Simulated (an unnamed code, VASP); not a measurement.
# Cross-check of Cu3Pt between VASP and the unnamed code, part 2 of 2

Wanted: the spread between two codes on one cell, functional and k mesh. The cell is taken from a series of runs on this material, whose earlier steps may have relaxed, scaled, displaced or heated it; both programs get it as it stands.

VASP 6.6.1 and the unnamed code.

So far: Set-up; the unnamed code: relaxation of cell and atoms, BLYP with D3(BJ); VASP: relaxation of cell and atoms, BLYP with D3(BJ).

## (4) Side by side

Known differences besides the potentials themselves: the data sets hold 75 valence electrons in the unnamed code (on its default PAW (the set named soft_2) files) and 43 in VASP; the cutoff is 420 eV in the unnamed code and 600 eV in VASP; the unnamed code makes its cores anew for this functional, VASP keeps those of its PBE data sets; VASP's log shows a relativistic correction to its local exchange, the unnamed code's none; the unnamed code adds a Pulay correction to the stress that steers its cell, VASP none. Total energies have different zeros and are not compared.

The two programs side by side:

| quantity | unnamed code | VASP | difference |
| --- | --- | --- | --- |
| volume (Å³) | 49.22 | 49.46 | -0.49 % |
| edge a after relaxation, in the typed setting (Å) | 3.665 | 3.671 | -0.16 % |

## (5) the unnamed code: relaxation of cell and atoms, PBE with D3(BJ)

The relaxed volume is the usual yardstick between codes: in a stiff, nearly cubic crystal its relative difference is about their pressure difference at one cell divided by the bulk modulus.

The cell is taken from a series of runs on this material, whose earlier steps may have relaxed, scaled, displaced or heated it; both programs get it as it stands.

input.yaml

```yaml
crystal:
  lattice:
    - [3.68309189, 0.0, 0.0]
    - [0.0, 3.68309189, 0.0]
    - [0.0, 0.0, 3.68309189]
  atoms:
    - { symbol: Cu, position: [0.0, 0.5, 0.5] }
    - { symbol: Cu, position: [0.5, 0.5, 0.0] }
    - { symbol: Cu, position: [0.5, 0.0, 0.5] }
    - { symbol: Pt, position: [0.0, 0.0, 0.0] }
kpoints:
  mp_grid: { grid: [10, 10, 10] }
hamiltonian:
  xc: pbe
  dispersion: d3bj
scf:
  occupations: { method: gaussian, width: 0.1 }
output:
  forces: true
  stress: true
  eigenvalues: true
  write_density: true
  write_potential: true
  elf: true
  volumetric_format: npy
relax:
  adjacent_minimum: "off"
  f_tol: 0.005
  max_steps: 60
  cell: { stress_tol: 0.03 }
```

Launch:

```console
> dft run input.yaml --threads 4 --pin off --max-ram 8192MiB --backend cpu --events-out ev --progress --plain --runs-dir out
```

Numbers of over 12 decimals in the logs are rounded to 6 here.

Output:

```text
[...]
Crystal: 4 atoms, lattice volume = 49.962 Å³
Basis set: ecut = 420 eV, 949 PW (Γ), exchange–correlation on 50×50×50 points (8 copies of the dense FFT grid, shifted against one another)
Bands: 45, of which v1, the nominal top of the filled ones, is band 38 counted from 1 (37 counted from 0)
Symmetry: 48 space group operations
[...]
k-points: 56 of 1000
[...]
--- Relaxed structure (3 steps of the walk, 3 accepted, 1 SCFs on fresh bases) ---
[...]
cell:  # Å, volume = 49.4584 Å³
    - [3.670681, 0, 0]
    - [0, 3.670681, 0]
    - [0, 0, 3.670681]
  atoms:
    - { symbol: Cu, position: [0, 0.500000, 0.500000] }
    - { symbol: Cu, position: [0.500000, 0.500000, 0] }
    - { symbol: Cu, position: [0.500000, 0, 0.500000] }
    - { symbol: Pt, position: [0, 0, 0] }
[key lines of the parts left out:]
SCF converged after 6 iterations
Free energy (F): -32401.599718 eV
Fermi energy:    18.889030 eV
P = ⅓ Tr σ = 0.0166 GPa (0.166 kbar)
```

It took 8.4 s on 4 threads of Arm Neoverse V1, shared host; peak memory 0.45 GiB.

## (6) VASP: relaxation of cell and atoms, PBE with D3(BJ)

The same cell, functional, mesh and smearing now go to VASP, with its own data sets.

INCAR

```
SYSTEM = Cu3Pt
PREC = Accurate
ENCUT = 600
EDIFF = 1E-07
NELM = 120
ISMEAR = 0
SIGMA = 0.1
LREAL = .FALSE.
ALGO = Normal
GGA = PE
IVDW = 12
NBANDS = 27
LASPH = .TRUE.
LORBIT = 11
LWAVE = .FALSE.
LCHARG = .FALSE.
ISIF = 3
IBRION = 2
NSW = 80
EDIFFG = -0.005
GGA_COMPAT = .FALSE.
NELMIN = 4
KPAR = 2
```

POSCAR

```
Cu3Pt
1.0
    3.6830920000      0.0000000000      0.0000000000
    0.0000000000      3.6830920000      0.0000000000
    0.0000000000      0.0000000000      3.6830920000
Cu Pt
3 1
Direct
    0.0000000000      0.5000000000      0.5000000000
    0.5000000000      0.5000000000      0.0000000000
    0.5000000000      0.0000000000      0.5000000000
    0.0000000000      0.0000000000      0.0000000000
```

KPOINTS

```
Automatic mesh
0
Gamma
10 10 10
0 0 0
```

Potentials, in the order of the species: Cu and Pt (PBE family, release 64).

Launch:

```console
> mpirun -np 2 vasp_std
```

Output:

```text
[banner, memory and clock lines left out]
running    2 mpi-ranks, on    1 nodes
[...]
LDA part: xc-table for (Slater+PW92), standard interpolation
 POSCAR, INCAR and KPOINTS ok, starting setup
[...]
entering main loop
       N       E                     dE             d eps       ncg     rms          rms(c)
DAV:   1     0.356244164059E+03    0.35624E+03   -0.21534E+04  3208   0.286E+03
DAV:   2     0.152068279154E+02   -0.34104E+03   -0.32869E+03  3039   0.449E+02
DAV:   3    -0.196657795850E+02   -0.34873E+02   -0.32985E+02  3423   0.180E+02
DAV:   4    -0.208995766479E+02   -0.12338E+01   -0.12256E+01  4272   0.387E+01
[...]
DAV:  14    -0.178068166405E+02    0.22725E-05   -0.57426E-06  4576   0.258E-02    0.492E-03
DAV:  15    -0.178068170080E+02   -0.36751E-06   -0.11781E-06  3471   0.127E-02    0.814E-04
DAV:  16    -0.178068169723E+02    0.35693E-07   -0.56395E-08  1785   0.253E-03
   1 F= -.20347811E+02 E0= -.20344079E+02  d E =-.203478E+02
[...]
2 F= -.20347343E+02 E0= -.20343582E+02  d E =0.467860E-03
 trial-energy change:    0.000468  1 .order    0.000655   -0.008337    0.009647
 step:   0.4792(harm=  0.4636)  dis= 0.00000  next Energy=   -20.349829 (dE=-0.202E-02)
[...]
N       E                     dE             d eps       ncg     rms          rms(c)
DAV:   1    -0.178510519020E+02   -0.91170E-01   -0.10002E+00  3307   0.205E+01    0.208E+00
DAV:   2    -0.178112186233E+02    0.39833E-01   -0.49057E-01  3209   0.194E+01    0.980E-01
DAV:   3    -0.177909151604E+02    0.20303E-01   -0.14710E-01  3573   0.118E+01    0.554E-01
DAV:   4    -0.177876282778E+02    0.32869E-02   -0.84578E-03  4577   0.234E+00    0.269E-01
DAV:   5    -0.177867677528E+02    0.86052E-03   -0.21858E-03  5099   0.985E-01    0.596E-02
DAV:   6    -0.177867154294E+02    0.52323E-04   -0.33294E-04  4532   0.252E-01    0.127E-02
DAV:   7    -0.177867183907E+02   -0.29613E-05   -0.24378E-05  4181   0.475E-02    0.657E-03
DAV:   8    -0.177867191665E+02   -0.77577E-06   -0.20622E-06  4222   0.178E-02    0.131E-03
DAV:   9    -0.177867191329E+02    0.33602E-07   -0.69318E-08  1741   0.343E-03
   3 F= -.20349845E+02 E0= -.20346100E+02  d E =-.203384E-02
[...]
reached required accuracy - stopping structural energy minimisation
```

OUTCAR, selected parts (step 6):

```text
 Edisp (eV)   -2.58746

 Edisp (eV)   -2.56313

  Total       0.00528     0.00528     0.00528     0.00000     0.00000    -0.00000
  in kB       0.17058     0.17058     0.17058     0.00000     0.00000    -0.00000
  external pressure =        0.17 kB  Pullay stress =        0.00 kB

 POSITION                                       TOTAL-FORCE (eV/Angst)
 -----------------------------------------------------------------------------------
      0.00000      1.83644      1.83644        -0.000000     -0.000000      0.000000
      1.83644      1.83644      0.00000         0.000000      0.000000      0.000000
      1.83644     -0.00000      1.83644         0.000000     -0.000000      0.000000
      0.00000      0.00000      0.00000         0.000000      0.000000      0.000000
 -----------------------------------------------------------------------------------
    total drift:                                0.000000      0.000000     -0.000000

  FREE ENERGIE OF THE ION-ELECTRON SYSTEM (eV)
  ---------------------------------------------------
  free  energy   TOTEN  =       -20.3498445219 eV

  energy  without entropy=      -20.3423549597  energy(sigma->0) =      -20.34609974

[... 2 parts as in an earlier step ...]

[... 2 further parts left out ...]
[key lines of the parts left out:]
E-fermi :   8.5770
```

## (7) Comparison

What differs besides the data sets and the points named for the pairs above, as far as they apply: the data sets hold 75 valence electrons in the unnamed code (on its default PAW (the set named soft_2) files) and 43 in VASP. Total energies have different zeros and are not compared.

Compared:

| quantity | unnamed code | VASP | difference |
| --- | --- | --- | --- |
| volume (Å³) | 49.46 | 49.55 | -0.18 % |
| edge a after relaxation, in the typed setting (Å) | 3.671 | 3.673 | -0.06 % |

## (8) Outcome

| Item | Value |
| --- | --- |
| difference in volume (relaxation of cell and atoms, BLYP with D3(BJ)) | -0.49 % |
| difference in volume (relaxation of cell and atoms, PBE with D3(BJ)) | -0.18 % |

What this shows: The difference in volume is -0.49 % (relaxation of cell and atoms, BLYP with D3(BJ)), within the 1.2 % picked in this series as the mark of a large difference, as far as the stopping tolerances let one tell. The data sets hold unlike numbers of valence electrons (75 in the unnamed code and 43 in VASP), so part of the differences may come from the potentials. 2 further pairs of this series are not shown here. How closely two codes agree says nothing of how well the functional describes the real material.

[Lines on the potential files, build, host, timing and source positions are cut from VASP's logs without a mark.]

[Logs are printed without paths, hosts, clocks, repeated set-up lines and the standing remarks that a program may print on its own settings, such as how far it seeks lower states.]

[Hosts, paths, dates, database ids (printed as entryN), source tags and the programs' standing remarks are cut or masked in the printed files.]

[VASP runs that did not converge can be left out without a line of their own.]
